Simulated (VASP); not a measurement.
# TePtSe in VASP: notebook

Runs on TePtSe. Level: PBEsol. Tasks: single point, molecular dynamics.

All numbers are computed with VASP 6.6.1; they aren't measurements. Logs are shortened: lines on timing, memory, paths and dates and some standing lists are left out, and cuts for length are marked.

### 1 The cell of the first run

The typed cell holds 6 atoms: a = 7.815 Å, b = 3.908 Å, c = 5.342 Å, α = 90.00°, β = 90.00°, γ = 120.00°.

### 2 Single point, PBEsol

File INCAR:

```
PREC = Accurate
ENCUT = 400
EDIFF = 1E-6
ISMEAR = -1
SIGMA = 0.1
LREAL = False
LASPH = True
NELM = 120
ALGO = Normal
ISIF = 2
LWAVE = False
LCHARG = False
GGA = PS
NBANDS = 31
GGA_COMPAT = False
```

File KPOINTS:

```
Automatic mesh
0
Gamma
  2 2 2
```

File POSCAR:

```
TePtSe
1.0
    7.8153400000      0.0000000000      0.0000000000
   -1.9538300000      3.3841400000      0.0000000000
    0.0000000000      0.0000000000      5.3424100000
Te Pt Se
2 2 2
Direct
   -0.0018939345     -0.0031030040      0.2513807439
    0.4978257002      0.0025294462      0.2504530727
    0.1663494710      0.6653028539      0.9927933274
    0.6669882981      0.6674886382      0.9944180623
    0.3351010522      0.3357547265      0.7544344219
    0.8347910583      0.3299012452      0.7536739037
```

Potentials or basis: VASP PAW PBE potentials, release 64 (Te, Pt, Se).

On the command line:

```console
> cat potpaw_PBE.64/Te/POTCAR potpaw_PBE.64/Pt/POTCAR potpaw_PBE.64/Se/POTCAR > POTCAR
> mpirun -np 1 vasp_std > vasp.out
```

OUTCAR:

```text
PREC = Accurate
   ENCUT = 400
   EDIFF = 1E-6
   ISMEAR = -1
   LREAL = False
   LASPH = True
   NELM = 120
   ISIF = 2
   GGA = PS

 ion  position               nearest neighbor table
   1  0.998  0.997  0.251-   4 2.63   3 2.65   3 2.65
   2  0.498  0.003  0.250-   3 2.63   4 2.63   4 2.66
   3  0.166  0.665  0.993-   6 2.58   5 2.59   5 2.60   2 2.63   1 2.65   1 2.65
   4  0.667  0.667  0.994-   6 2.58   5 2.59   6 2.62   1 2.63   2 2.63   2 2.66
   5  0.335  0.336  0.754-   4 2.59   3 2.59   3 2.60
   6  0.835  0.330  0.754-   3 2.58   4 2.58   4 2.62

  Warning from LATTYP: Monoclinic adjustment (A1->A3, A2->A1, A3->A2)!
  LATTYP: Found a simple orthorhombic cell.
 ALAT       =     3.9076662100
 B/A-ratio  =     1.3671612960
 C/A-ratio  =     1.7320534050

  Lattice vectors:

 A1 = (  -1.9538300000,   3.3841400000,   0.0000000000)
 A2 = (   0.0000000000,   0.0000000000,   5.3424100000)
 A3 = (   5.8615100000,   3.3841400000,   0.0000000000)

Analysis of symmetry for initial positions (statically):
=====================================================================
 Subroutine PRICEL returns:
 Original cell was already a primitive cell.

 Routine SETGRP: Setting up the symmetry group for a
 simple orthorhombic supercell.

 Subroutine GETGRP returns: Found  1 space group operations
 (whereof  1 operations were pure point group operations)
 out of a pool of  8 trial point group operations.

The static configuration has the point symmetry C_1 .

Analysis of symmetry for dynamics (positions and initial velocities):
=====================================================================
 Subroutine PRICEL returns:
 Original cell was already a primitive cell.

 Routine SETGRP: Setting up the symmetry group for a
 simple orthorhombic supercell.

 Subroutine GETGRP returns: Found  1 space group operations
 (whereof  1 operations were pure point group operations)
 out of a pool of  8 trial point group operations.

The dynamic configuration has the point symmetry C_1 .

 Subroutine INISYM returns: Found  1 space group operations
 (whereof  1 operations are pure point group operations),
 and found     1 'primitive' translations

----------------------------------------------------------------------------------------

                                     Primitive cell

  volume of cell :     141.2972

  direct lattice vectors                    reciprocal lattice vectors
     7.815340000  0.000000000  0.000000000     0.127953486  0.073873823  0.000000000
[... 80 lines left out ...]
   NSW    =      0    number of steps for IOM
   IBRION =     -1    ionic relax: 0-MD 1-quasi-New 2-CG
   NFREE  =      0    steps in history (QN), initial steepest desc. (CG)
   ISIF   =      2    stress and relaxation
   ISYM   =      2    0-nonsym 1-usesym 2-fastsym
   POTIM  = 0.5000    time-step for ionic-motion
   TEBEG  =    0.0;   TEEND  =   0.0 temperature during run
   PSTRESS=    0.0 pullay stress
   NELECT =      44.0000    total number of electrons
   NUPDOWN=      -1.0000    fix difference up-down
   EMIN   =  10.00;   EMAX   =-10.00  energy-range for DOS
   EFERMI =   0.00;   METHOD = LEGACY
   ISMEAR =    -1;   SIGMA  =   0.10  broadening in eV -4-tet -1-fermi 0-gaus
   EFERMI_NEDOS =   21; number of points for ismear=-14 and -15
   IALGO  =     38    algorithm
   IMIX   =      4    mixing-type and parameters
     AMIX     =   0.40;   BMIX     =  1.00
     AMIX_MAG =   1.60;   BMIX_MAG =  1.00
  volume/ion in A,a.u.               =      23.55       158.92
  Fermi-wavevector in a.u.,A,eV,Ry     =   1.109638  2.096911 16.752801  1.231296
  Thomas-Fermi vector in A             =   2.246180
   LORBIT       =      0    0 simple, 1 ext, 2 COOP (PROOUT), +10 PAW based schemes
   GGA     = PS    functional components
   LHFCALC =     F    Hartree Fock is set to
   AEXX    =    0.0000 exact exchange contribution
   IVDW    =     0    specifies the selected vdW correction
   LEPSILON=     F    determine dielectric tensor
   LRPA    =     F    only Hartree local field effects (RPA)
 non-spin polarized calculation
  energy-cutoff  :      400.00
  volume of cell :      141.30
 maximum number of plane-waves:      2588
 NGX is ok and might be reduce to    54
   NGX = 25   NGY = 13   NGZ = 17

 number of electron      43.9999995 magnetization

 Free energy of the ion-electron system (eV)
  ---------------------------------------------------
  ext. energy  EPLUGINS =         0.00000000
  ---------------------------------------------------
  free energy    TOTEN  =       -31.21754808 eV

  energy without entropy =      -31.17313954  energy(sigma->0) =      -31.19534381

 E-fermi :   6.8880     XC(G=0): -10.4569

 val. band max:        6.8858537098   @ k =   0.5000   0.5000   0.0000
 cond. band min:       6.9197238495   @ k =   0.5000   0.5000   0.0000
 fundamental gap:      0.0338701397
 Fermi energy:         6.8879919952

 k-point     1 :       0.0000    0.0000    0.0000
  band No.  band energies     occupation
      1      -7.7200      2.00000
      2      -6.4775      2.00000
      3      -5.0343      2.00000
      4      -4.8242      2.00000
      5       0.0588      2.00000
      6       0.2317      2.00000
[... 261 lines left out ...]
     30      13.1608      0.00000
     31      13.8498      0.00000

------------------------ aborting loop because EDIFF is reached ----------------------------------------

  FORCE on cell =-STRESS in cart. coord.  units (eV):
  Direction    XX          YY          ZZ          XY          YZ          ZX
  --------------------------------------------------------------------------------------
  -------------------------------------------------------------------------------------
  Total       -1.8988864     -2.4643756     -2.5215804      0.7058526      0.6043522      1.4892589
  in kB      -21.5315922    -27.9437104    -28.5923588      8.0037069      6.8527872     16.8868006
  external PRESSURE =     -26.0225538 kB  Pullay stress =       0.0000000 kB

 VOLUME and BASIS-vectors are now :
 -----------------------------------------------------------------------------
  energy-cutoff  :      400.00
  volume of cell :      141.30
      direct lattice vectors                 reciprocal lattice vectors
     7.815340000  0.000000000  0.000000000     0.127953486  0.073873823  0.000000000
    -1.953830000  3.384140000  0.000000000     0.000000000  0.295496049  0.000000000
     0.000000000  0.000000000  5.342410000     0.000000000  0.000000000  0.187181441

 POSITION                                       TOTAL-FORCE (eV/Angst)
 -----------------------------------------------------------------------------------
      5.85277      3.37364      1.34298         0.279249      0.149066     -0.264143
      3.88573      0.00856      1.33802         0.296278      0.058518     -0.208149
      0.00019      2.25148      5.30391        -0.042056     -0.004615     -0.205063
      3.90858      2.25888      5.31259        -0.088018     -0.020814     -0.315768
      1.96292      1.13624      4.03050        -0.189322     -0.146941      0.472602
      5.87960      1.11643      4.02643        -0.256132     -0.035214      0.520521
 -----------------------------------------------------------------------------------
    total drift:                               -0.000007      0.000116     -0.000524

  FREE ENERGIE OF THE ION-ELECTRON SYSTEM (eV)
  ---------------------------------------------------
  free  energy   TOTEN  =       -31.2175480784 eV

  energy  without entropy=      -31.1731395362  energy(sigma->0) =      -31.19534381
```

stdout:

```text
POSCAR found type information on POSCAR TePtSe
 POSCAR found :  3 types and       6 ions
 scaLAPACK will be used
 -----------------------------------------------------------------------------
|                                                                             |
|                                                                             |
|     You enforced a specific xc type in the INCAR file but a different       |
|     I HOPE YOU KNOW WHAT YOU ARE DOING!                                     |
|                                                                             |
 -----------------------------------------------------------------------------

 LDA part: xc-table for (Slater+PW92), standard interpolation
 POSCAR, INCAR and KPOINTS ok, starting setup
 FFT: planning ... GRIDC
 FFT: planning ... GRID_SOFT
 FFT: planning ... GRID
 WAVECAR not read
 entering main loop
```

It took 58 s on 1 thread of Intel Xeon 8259CL, shared host; peak memory 0.2 GiB.

What came out:

| Property | Result |
| --- | --- |
| Free energy | -31.2175 eV |
| Pressure | -2.6 GPa |
| Largest force | 0.581 eV/Å |
| Band gap on the k mesh | zero (bands 22 and 23 overlap by 0.46 eV) |

Forces on the atoms (eV/Å):
```
Te   0.279  0.149 -0.264
Te   0.296  0.059 -0.208
Pt  -0.042 -0.005 -0.205
Pt  -0.088 -0.021 -0.316
Se  -0.189 -0.147  0.473
Se  -0.256 -0.035  0.521
```

Stress tensor (GPa, compression positive):
```
-2.15  0.80  1.69
 0.80 -2.79  0.69
 1.69  0.69 -2.86
```

Caveat: the k points lie up to 0.80 Å⁻¹ apart, too coarse for converged energies, forces and pressures; the PAW data sets were made with another functional, which shifts forces and pressure a little; spin-orbit coupling is left out, which moves the levels of the heavy elements.

### 3 Single point, PBEsol

File INCAR:

```
SYSTEM = TePtSe
ALGO = Normal
EDIFF = 1E-6
ENCUT = 400
GGA = PS
GGA_COMPAT = .FALSE.
ISIF = 2
ISMEAR = -1
LASPH = .TRUE.
LCHARG = .TRUE.
LELF = .TRUE.
LREAL = .FALSE.
LVHAR = .TRUE.
LWAVE = .FALSE.
NBANDS = 31
NELM = 120
PREC = Accurate
SIGMA = 0.1
```

File KPOINTS:

```
k-points
0
G
  2 2 2
  0 0 0
```

File POSCAR:

```
TePtSe
1.0
    7.8153400000      0.0000000000      0.0000000000
   -1.9538300000      3.3841400000      0.0000000000
    0.0000000000      0.0000000000      5.3424100000
Te Pt Se
2 2 2
Direct
   -0.0062786287     -0.0073392354      0.2508339869
    0.4963269001      0.0059060795      0.2478838202
    0.1670923098      0.6633546484      0.9931439182
    0.6675013333      0.6733625086      0.9960394279
    0.3361485229      0.3364704179      0.7553944755
    0.8362403323      0.3281613645      0.7554730917
```

Potentials or basis: VASP PAW PBE potentials, release 64 (Te, Pt, Se).

On the command line:

```console
> cat potpaw_PBE.64/Te/POTCAR potpaw_PBE.64/Pt/POTCAR potpaw_PBE.64/Se/POTCAR > POTCAR
> mpirun -np 1 vasp_std > vasp.out
```

OUTCAR:

```text
SYSTEM = TePtSe
   EDIFF = 1E-6
   ENCUT = 400
   GGA = PS
   ISIF = 2
   ISMEAR = -1
   LASPH = .TRUE.
   LREAL = .FALSE.
   NELM = 120
   PREC = Accurate

 ion  position               nearest neighbor table
   1  0.994  0.993  0.251-   4 2.59   3 2.65   3 2.67
   2  0.496  0.006  0.248-   3 2.61   4 2.63   4 2.65
   3  0.167  0.663  0.993-   6 2.57   5 2.58   5 2.61   2 2.61   1 2.65   1 2.67
   4  0.668  0.673  0.996-   6 2.56   5 2.59   1 2.59   2 2.63   6 2.64   2 2.65
   5  0.336  0.336  0.755-   3 2.58   4 2.59   3 2.61
   6  0.836  0.328  0.755-   4 2.56   3 2.57   4 2.64

[... 461 lines left out ...]
  -------------------------------------------------------------------------------------
  Total       -1.3990713     -2.1151979     -2.0277887      1.0170382      0.6864138      2.0424623
  in kB      -15.8641580    -23.9843618    -22.9932242     11.5322604      7.7832893     23.1596084
  external PRESSURE =     -20.9472480 kB  Pullay stress =       0.0000000 kB

 VOLUME and BASIS-vectors are now :
 -----------------------------------------------------------------------------
  energy-cutoff  :      400.00
  volume of cell :      141.30
      direct lattice vectors                 reciprocal lattice vectors
     7.815340000  0.000000000  0.000000000     0.127953486  0.073873823  0.000000000
    -1.953830000  3.384140000  0.000000000     0.000000000  0.295496049  0.000000000
     0.000000000  0.000000000  5.342410000     0.000000000  0.000000000  0.187181441

 POSITION                                       TOTAL-FORCE (eV/Angst)
 -----------------------------------------------------------------------------------
      5.82678      3.35930      1.34006         0.625919      0.245456     -0.153389
      3.86742      0.01999      1.32430         0.337381      0.136871      0.007586
      0.00980      2.24488      5.30578        -0.247258     -0.004571     -0.204184
      3.90111      2.27875      5.32125        -0.160162     -0.273893     -0.506856
      1.96971      1.13866      4.03563        -0.186717     -0.187418      0.425481
      5.89433      1.11054      4.03605        -0.369162      0.083555      0.431363
 -----------------------------------------------------------------------------------
    total drift:                               -0.000048     -0.000030     -0.000392

  FREE ENERGIE OF THE ION-ELECTRON SYSTEM (eV)
  ---------------------------------------------------
  free  energy   TOTEN  =       -31.1935200790 eV

  energy  without entropy=      -31.1499516524  energy(sigma->0) =      -31.17173587
```

OSZICAR:

```text
N       E                     dE             d eps       ncg     rms          rms(c)
DAV:   1     0.192473679798E+03    0.19247E+03   -0.16355E+04   496   0.100E+03
DAV:   2    -0.212123360459E+02   -0.21369E+03   -0.20424E+03   620   0.204E+02
DAV:   3    -0.324528311316E+02   -0.11240E+02   -0.11056E+02   608   0.464E+01
DAV:   4    -0.326161177651E+02   -0.16329E+00   -0.16318E+00   594   0.638E+00
DAV:   5    -0.326183526670E+02   -0.22349E-02   -0.22346E-02   618   0.677E-01    0.177E+01
DAV:   6    -0.315612390582E+02    0.10571E+01   -0.69463E+00   503   0.177E+01    0.118E+01
DAV:   7    -0.312513762352E+02    0.30986E+00   -0.14339E+00   503   0.845E+00    0.483E+00
DAV:   8    -0.312012097672E+02    0.50166E-01   -0.14736E-01   594   0.194E+00    0.150E+00
DAV:   9    -0.311936527033E+02    0.75571E-02   -0.19592E-02   559   0.976E-01    0.613E-01
DAV:  10    -0.311935536724E+02    0.99031E-04   -0.28330E-03   601   0.282E-01    0.160E-01
DAV:  11    -0.311935250808E+02    0.28592E-04   -0.56240E-04   573   0.187E-01    0.653E-02
DAV:  12    -0.311935213719E+02    0.37089E-05   -0.89320E-05   580   0.663E-02    0.352E-02
DAV:  13    -0.311935189296E+02    0.24424E-05   -0.84988E-06   587   0.173E-02    0.217E-02
DAV:  14    -0.311935200498E+02   -0.11203E-05   -0.21778E-06   438   0.837E-03    0.598E-03
DAV:  15    -0.311935200790E+02   -0.29201E-07   -0.57944E-07   360   0.552E-03
   1 F= -.31193520E+02 E0= -.31171736E+02  d E =-.435684E-01
```

It took 70 s on 1 thread of Intel Xeon 8259CL, shared host; peak memory 0.2 GiB.

What came out:

- Free energy: -31.1935 eV
- Pressure: -2.1 GPa
- Largest force: 0.690 eV/Å
- Band gap on the k mesh: zero (bands 22 and 23 overlap by 0.56 eV)

Forces on the atoms (eV/Å):
```
Te   0.626  0.245 -0.153
Te   0.337  0.137  0.008
Pt  -0.247 -0.005 -0.204
Pt  -0.160 -0.274 -0.507
Se  -0.187 -0.187  0.425
Se  -0.369  0.084  0.431
```

Caveat: the k points lie up to 0.80 Å⁻¹ apart, too coarse for converged energies and pressures of a metal; the PAW data sets were made with another functional, which shifts forces and pressure a little; spin-orbit coupling is left out, which moves the levels of the heavy elements.

(Part 1 of 2 ends here.)

The gap in the log of VASP goes by the Fermi energy; the results here count the filled bands.